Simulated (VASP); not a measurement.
# BaMg2 (P6_3/mmc) in VASP: single point with r2SCAN

Aim: the single point of BaMg2 with r2SCAN.

Everything below comes from runs of VASP 6.6.1. Logs are shortened: lines on timing, memory, paths and dates and some standing lists are left out, and cuts for length are marked.

## (1) The cell of the first run

The structure is hexagonal, space group P6_3/mmc (No. 194). Conventional cell: a = 6.682 Å, b = 6.682 Å, c = 10.556 Å, α = 90.00°, β = 90.00°, γ = 120.00°. Within 5.0 Å of Ba (site symmetry 3m) lie 12 Mg at 3.80 to 3.92 Å and 4 Ba at 4.03 to 4.10 Å. Within 4.2 Å of Mg (site symmetry -3m) lie 6 Mg at 3.23 Å and 6 Ba at 3.90 Å. Within 4.2 Å of Mg (site symmetry mm2) lie 6 Mg at 3.22 to 3.47 Å and 6 Ba at 3.80 to 3.92 Å.

## (2) Single point, r2SCAN

The input, POSCAR:

```
BaMg2
1.0
    6.6821538170      0.0000000000      0.0000000000
   -3.3410769085      5.7869149575      0.0000000000
    0.0000000000      0.0000000000     10.5559867528
Ba Mg
4 8
Direct
    0.3333333333      0.6666666667      0.0558588076
    0.6666666667      0.3333333333      0.5558588076
    0.3333333333      0.6666666667      0.4441411924
    0.6666666667      0.3333333333      0.9441411924
    0.0000000000      0.0000000000      0.0000000000
    0.0000000000      0.0000000000      0.5000000000
    0.8395363947      0.6790727894      0.2500000000
    0.1604636053      0.8395363947      0.7500000000
    0.3209272106      0.1604636053      0.2500000000
    0.1604636053      0.3209272106      0.7500000000
    0.8395363947      0.1604636053      0.2500000000
    0.6790727894      0.8395363947      0.7500000000
```

The input, INCAR.step1:

```
PREC = Accurate
ENCUT = 520
ISMEAR = -1
SIGMA = 0.1
LREAL = False
LASPH = True
NELM = 100
NBANDS = 40
GGA = PE
ALGO = Normal
EDIFF = 1E-4
LWAVE = True
LCHARG = False
```

The input, INCAR.step2:

```
PREC = Accurate
ENCUT = 520
EDIFF = 1E-7
ISMEAR = -1
SIGMA = 0.1
LREAL = False
LASPH = True
NELM = 100
ALGO = Normal
ISIF = 2
LWAVE = False
LCHARG = True
METAGGA = R2SCAN
LMIXTAU = True
LELF = True
LVHAR = True
NBANDS = 40
ISTART = 1
```

The input, KPOINTS:

```
regular mesh
0
Gamma
  6 6 3
```

Potentials or basis: VASP PAW PBE potentials, release 64 (Ba_sv, Mg).

Launch:

```bash
cat potpaw_PBE.64/Ba_sv/POTCAR potpaw_PBE.64/Mg/POTCAR > POTCAR
cp INCAR.step1 INCAR
mpirun -np 1 vasp_std > vasp.out
cp INCAR.step2 INCAR
mpirun -np 1 vasp_std > vasp.out
```

OUTCAR:

```text
PREC = Accurate
   ENCUT = 520
   EDIFF = 1E-7
   ISMEAR = -1
   LREAL = False
   LASPH = True
   NELM = 100
   ISIF = 2
   METAGGA = R2SCAN
   ISTART = 1

 ion  position               nearest neighbor table
   1  0.333  0.667  0.056-   8 3.80  10 3.80  12 3.80   5 3.90   5 3.90   5 3.90   9 3.92   7 3.92
                            11 3.92  11 3.92   9 3.92   7 3.92   4 4.03   4 4.03   4 4.03   3 4.10
   2  0.667  0.333  0.556-  11 3.80   7 3.80   9 3.80   6 3.90   6 3.90   6 3.90  12 3.92  10 3.92
                             8 3.92   8 3.92  12 3.92  10 3.92   3 4.03   3 4.03   3 4.03   4 4.10
   3  0.333  0.667  0.444-   8 3.80  10 3.80  12 3.80   6 3.90   6 3.90   6 3.90   9 3.92   7 3.92
                            11 3.92  11 3.92   9 3.92   7 3.92   2 4.03   2 4.03   2 4.03   1 4.10
   4  0.667  0.333  0.944-  11 3.80   7 3.80   9 3.80   5 3.90   5 3.90   5 3.90  12 3.92  10 3.92
                             8 3.92   8 3.92  12 3.92  10 3.92   1 4.03   1 4.03   1 4.03   2 4.10
   5  0.000  0.000  0.000-   7 3.23  10 3.23   9 3.23  12 3.23  11 3.23   8 3.23   1 3.90   4 3.90
                             1 3.90   4 3.90   4 3.90   1 3.90
   6  0.000  0.000  0.500-   7 3.23  10 3.23   9 3.23  12 3.23  11 3.23   8 3.23   2 3.90   3 3.90
                             3 3.90   2 3.90   2 3.90   3 3.90
   7  0.840  0.679  0.250-   9 3.22  11 3.22   5 3.23   6 3.23  11 3.47   9 3.47   2 3.80   4 3.80
                             3 3.92   1 3.92   3 3.92   1 3.92
   8  0.160  0.840  0.750-  10 3.22  12 3.22   5 3.23   6 3.23  10 3.47  12 3.47   3 3.80   1 3.80
                             4 3.92   2 3.92   2 3.92   4 3.92
   9  0.321  0.160  0.250-   7 3.22  11 3.22   5 3.23   6 3.23   7 3.47  11 3.47   2 3.80   4 3.80
                             3 3.92   1 3.92   1 3.92   3 3.92
  10  0.160  0.321  0.750-   8 3.22  12 3.22   5 3.23   6 3.23  12 3.47   8 3.47   1 3.80   3 3.80
                             2 3.92   4 3.92   4 3.92   2 3.92
  11  0.840  0.160  0.250-   7 3.22   9 3.22   5 3.23   6 3.23   7 3.47   9 3.47   4 3.80   2 3.80
                             1 3.92   3 3.92   3 3.92   1 3.92
  12  0.679  0.840  0.750-  10 3.22   8 3.22   5 3.23   6 3.23  10 3.47   8 3.47   1 3.80   3 3.80
                             2 3.92   4 3.92   2 3.92   4 3.92

  LATTYP: Found a hexagonal cell.
 ALAT       =     6.6821538170
 C/A-ratio  =     1.5797281897

  Lattice vectors:

 A1 = (   6.6821538170,   0.0000000000,   0.0000000000)
 A2 = (  -3.3410769085,   5.7869149575,   0.0000000000)
 A3 = (   0.0000000000,   0.0000000000,  10.5559867528)

Analysis of symmetry for initial positions (statically):
=====================================================================
 Subroutine PRICEL returns:
 Original cell was already a primitive cell.

 Routine SETGRP: Setting up the symmetry group for a
 hexagonal supercell.

 Subroutine GETGRP returns: Found 24 space group operations
 (whereof 12 operations were pure point group operations)
 out of a pool of 24 trial point group operations.

The static configuration has the point symmetry D_3d.
 The point group associated with its full space group is D_6h.

Analysis of symmetry for dynamics (positions and initial velocities):
=====================================================================
 Subroutine PRICEL returns:
 Original cell was already a primitive cell.

 Routine SETGRP: Setting up the symmetry group for a
 hexagonal supercell.

 Subroutine GETGRP returns: Found 24 space group operations
 (whereof 12 operations were pure point group operations)
 out of a pool of 24 trial point group operations.

The dynamic configuration has the point symmetry D_3d.
 The point group associated with its full space group is D_6h.

 Subroutine INISYM returns: Found 24 space group operations
 (whereof 12 operations are pure point group operations),
 and found     1 'primitive' translations

----------------------------------------------------------------------------------------

                                     Primitive cell

  volume of cell :     408.1900

  direct lattice vectors                    reciprocal lattice vectors
     6.682153817  0.000000000  0.000000000     0.149652347  0.086401823  0.000000000
    -3.341076908  5.786914957  0.000000000     0.000000000  0.172803645  0.000000000
     0.000000000  0.000000000 10.555986753     0.000000000  0.000000000  0.094732972

  length of vectors
     6.682153817  6.682153817 10.555986753     0.172803645  0.172803645  0.094732972
[... 47 lines left out ...]

  Shift w.r.t. Gamma in fractional coordinates (k-lattice)
     0.000000000  0.000000000  0.000000000

 Subroutine IBZKPT returns following result:
 ===========================================

 Found     14 irreducible k-points:

 Following reciprocal coordinates:
            Coordinates               Weight
  0.000000  0.000000  0.000000      1.000000
  0.166667 -0.000000  0.000000      6.000000
  0.333333 -0.000000  0.000000      6.000000
  0.500000  0.000000  0.000000      3.000000
  0.166667  0.166667  0.000000      6.000000
  0.333333  0.166667  0.000000     12.000000
  0.333333  0.333333  0.000000      2.000000
  0.000000  0.000000  0.333333      2.000000
  0.166667 -0.000000  0.333333     12.000000
  0.333333 -0.000000  0.333333     12.000000
  0.500000  0.000000  0.333333      6.000000
  0.166667  0.166667  0.333333     12.000000
  0.333333  0.166667  0.333333     24.000000
  0.333333  0.333333  0.333333      4.000000
   k-points           NKPTS =     14   k-points in BZ     NKDIM =     14   number of bands    NBANDS=     40
   number of dos      NEDOS =    301   number of ions     NIONS =     12
   total plane-waves  NPLWV = 200000
   dimension x,y,z NGX =    50 NGY =   50 NGZ =   80
   dimension x,y,z NGXF=   100 NGYF=  100 NGZF=  160
   ions per type =               4   8
   NGX,Y,Z   is equivalent  to a cutoff of  12.44, 12.44, 12.60 a.u.
   NGXF,Y,Z  is equivalent  to a cutoff of  24.88, 24.88, 25.20 a.u.
 SYSTEM =  unknown system
   PREC   = accura    normal or accurate (medium, high low for compatibility)
   ISTART =      1    job   : 0-new  1-cont  2-samecut
   ICHARG =      0    charge: 1-file 2-atom 10-const
   ISPIN  =      1    spin polarized calculation?
   LNONCOLLINEAR =      F non collinear calculations
   LSORBIT =      F    spin-orbit coupling
   LASPH  =      T    aspherical Exc in radial PAW
   ENCUT  =  520.0 eV  38.22 Ry    6.18 a.u.  12.42 12.42 19.63*2*pi/ulx,y,z
   NELM   =    100;   NELMIN=  2; NELMDL=  0     # of ELM steps
   EDIFF  = 0.1E-06   stopping-criterion for ELM
   LREAL  =      F    real-space projection
   EDIFFG = 0.1E-05   stopping-criterion for IOM
   NSW    =      0    number of steps for IOM
   IBRION =     -1    ionic relax: 0-MD 1-quasi-New 2-CG
   NFREE  =      0    steps in history (QN), initial steepest desc. (CG)
   ISIF   =      2    stress and relaxation
   ISYM   =      2    0-nonsym 1-usesym 2-fastsym
   POTIM  = 0.5000    time-step for ionic-motion
   TEBEG  =    0.0;   TEEND  =   0.0 temperature during run
   PSTRESS=    0.0 pullay stress
   NELECT =      56.0000    total number of electrons
   NUPDOWN=      -1.0000    fix difference up-down
   EMIN   =  10.00;   EMAX   =-10.00  energy-range for DOS
   EFERMI =   0.00;   METHOD = LEGACY
   ISMEAR =    -1;   SIGMA  =   0.10  broadening in eV -4-tet -1-fermi 0-gaus
   EFERMI_NEDOS =   21; number of points for ismear=-14 and -15
   IALGO  =     38    algorithm
   IMIX   =      4    mixing-type and parameters
     AMIX     =   0.40;   BMIX     =  1.00
     AMIX_MAG =   1.60;   BMIX_MAG =  1.00
  volume/ion in A,a.u.               =      34.02       229.55
  Fermi-wavevector in a.u.,A,eV,Ry     =   0.844339  1.595569  9.699700  0.712908
  Thomas-Fermi vector in A             =   1.959351
   LORBIT       =      0    0 simple, 1 ext, 2 COOP (PROOUT), +10 PAW based schemes
   METAGGA = R2SCAN    functional components
   LHFCALC =     F    Hartree Fock is set to
   AEXX    =    0.0000 exact exchange contribution
   IVDW    =     0    specifies the selected vdW correction
   LEPSILON=     F    determine dielectric tensor
   LRPA    =     F    only Hartree local field effects (RPA)
 non-spin polarized calculation
  energy-cutoff  :      520.00
  volume of cell :      408.19
 maximum number of plane-waves:     11013
 NGX is ok and might be reduce to    50
   NGX = 25   NGY = 25   NGZ = 39

 number of electron      56.0000000 magnetization

 Free energy of the ion-electron system (eV)
  ---------------------------------------------------
  ext. energy  EPLUGINS =         0.00000000
  ---------------------------------------------------
  free energy    TOTEN  =      -140.11706849 eV

  energy without entropy =     -139.81996904  energy(sigma->0) =     -139.96851876

 E-fermi :   2.2039     XC(G=0):  -8.6200

 val. band max:        2.1700727724   @ k =   0.1667  -0.0000   0.0000
 cond. band min:       2.2510371638   @ k =   0.1667   0.1667   0.3333
 fundamental gap:      0.0809643914
 Fermi energy:         2.2038542049

 k-point     1 :       0.0000    0.0000    0.0000
  band No.  band energies     occupation
      1     -27.2731      2.00000
      2     -27.2528      2.00000
      3     -27.1991      2.00000
      4     -27.1788      2.00000
      5     -12.2527      2.00000
      6     -12.2527      2.00000
[... 591 lines left out ...]
     39       4.1492      0.00000
     40       4.3724      0.00000

------------------------ aborting loop because EDIFF is reached ----------------------------------------

  FORCE on cell =-STRESS in cart. coord.  units (eV):
  Direction    XX          YY          ZZ          XY          YZ          ZX
  --------------------------------------------------------------------------------------
  -------------------------------------------------------------------------------------
  Total        0.0473283      0.0473283     -0.0058051      0.0000000     -0.0000000      0.0000000
  in kB        0.1857674      0.1857674     -0.0227855      0.0000000     -0.0000000      0.0000000
  external PRESSURE =       0.1162497 kB  Pullay stress =       0.0000000 kB

 VOLUME and BASIS-vectors are now :
 -----------------------------------------------------------------------------
  energy-cutoff  :      520.00
  volume of cell :      408.19
      direct lattice vectors                 reciprocal lattice vectors
     6.682153817  0.000000000  0.000000000     0.149652347  0.086401823  0.000000000
    -3.341076908  5.786914957  0.000000000     0.000000000  0.172803645  0.000000000
     0.000000000  0.000000000 10.555986753     0.000000000  0.000000000  0.094732972

 POSITION                                       TOTAL-FORCE (eV/Angst)
 -----------------------------------------------------------------------------------
     -0.00000      3.85794      0.58964        -0.000000      0.000000      0.005824
      3.34108      1.92897      5.86764        -0.000000      0.000000      0.005824
     -0.00000      3.85794      4.68835        -0.000000      0.000000     -0.005824
      3.34108      1.92897      9.96634        -0.000000      0.000000     -0.005824
      0.00000      0.00000      0.00000        -0.000000      0.000000      0.000000
      0.00000      0.00000      5.27799        -0.000000      0.000000      0.000000
      3.34108      3.92974      2.63900        -0.000000      0.013263     -0.000000
     -1.73271      4.85833      7.91699        -0.011486      0.006632     -0.000000
      1.60836      0.92859      2.63900        -0.011486     -0.006632      0.000000
      0.00000      1.85718      7.91699        -0.000000     -0.013263      0.000000
      5.07379      0.92859      2.63900         0.011486     -0.006632      0.000000
      1.73271      4.85833      7.91699         0.011486      0.006632      0.000000
 -----------------------------------------------------------------------------------
    total drift:                               -0.000000      0.000000     -0.000000

  FREE ENERGIE OF THE ION-ELECTRON SYSTEM (eV)
  ---------------------------------------------------
  free  energy   TOTEN  =      -140.1170684860 eV

  energy  without entropy=     -139.8199690371  energy(sigma->0) =     -139.96851876
```

Run time: 38 min. Hardware: 1 thread of Intel Xeon 8259CL, shared host; peak memory 0.62 GiB.

Results:

```
Free energy            : -140.1171 eV
Pressure               : 0.0 GPa
Largest force          : 0.013 eV/Å
Band gap on the k mesh : zero (bands 28 and 29 overlap by 0.84 eV)
```

Forces in eV/Å, atoms in the order of the input:
```
Ba   0.000  0.000  0.006
Ba   0.000  0.000  0.006
Ba   0.000  0.000 -0.006
Ba   0.000  0.000 -0.006
Mg   0.000  0.000  0.000
Mg   0.000  0.000  0.000
Mg   0.000  0.013  0.000
Mg  -0.011  0.007  0.000
Mg  -0.011 -0.007  0.000
Mg   0.000 -0.013  0.000
Mg   0.011 -0.007  0.000
Mg   0.011  0.007  0.000
```

Levels at points of the mesh, in eV from the Fermi level:
```csv
k point,band 25,band 26,band 27,band 28,band 29,band 30,band 31,band 32
"(0.00, 0.00, 0.00)",-0.76,-0.58,-0.58,-0.52,-0.52,-0.34,0.19,0.19
"(0.50, 0.00, 0.00)",-1.18,-0.63,-0.15,0.15,0.43,0.65,0.81,1.07
```

Caveat: the PAW data sets were made with another functional, which shifts forces and pressure a little; spin-orbit coupling is left out, which moves the levels of the heavy elements.

The gap in the log of VASP goes by the Fermi energy; the results here count the filled bands.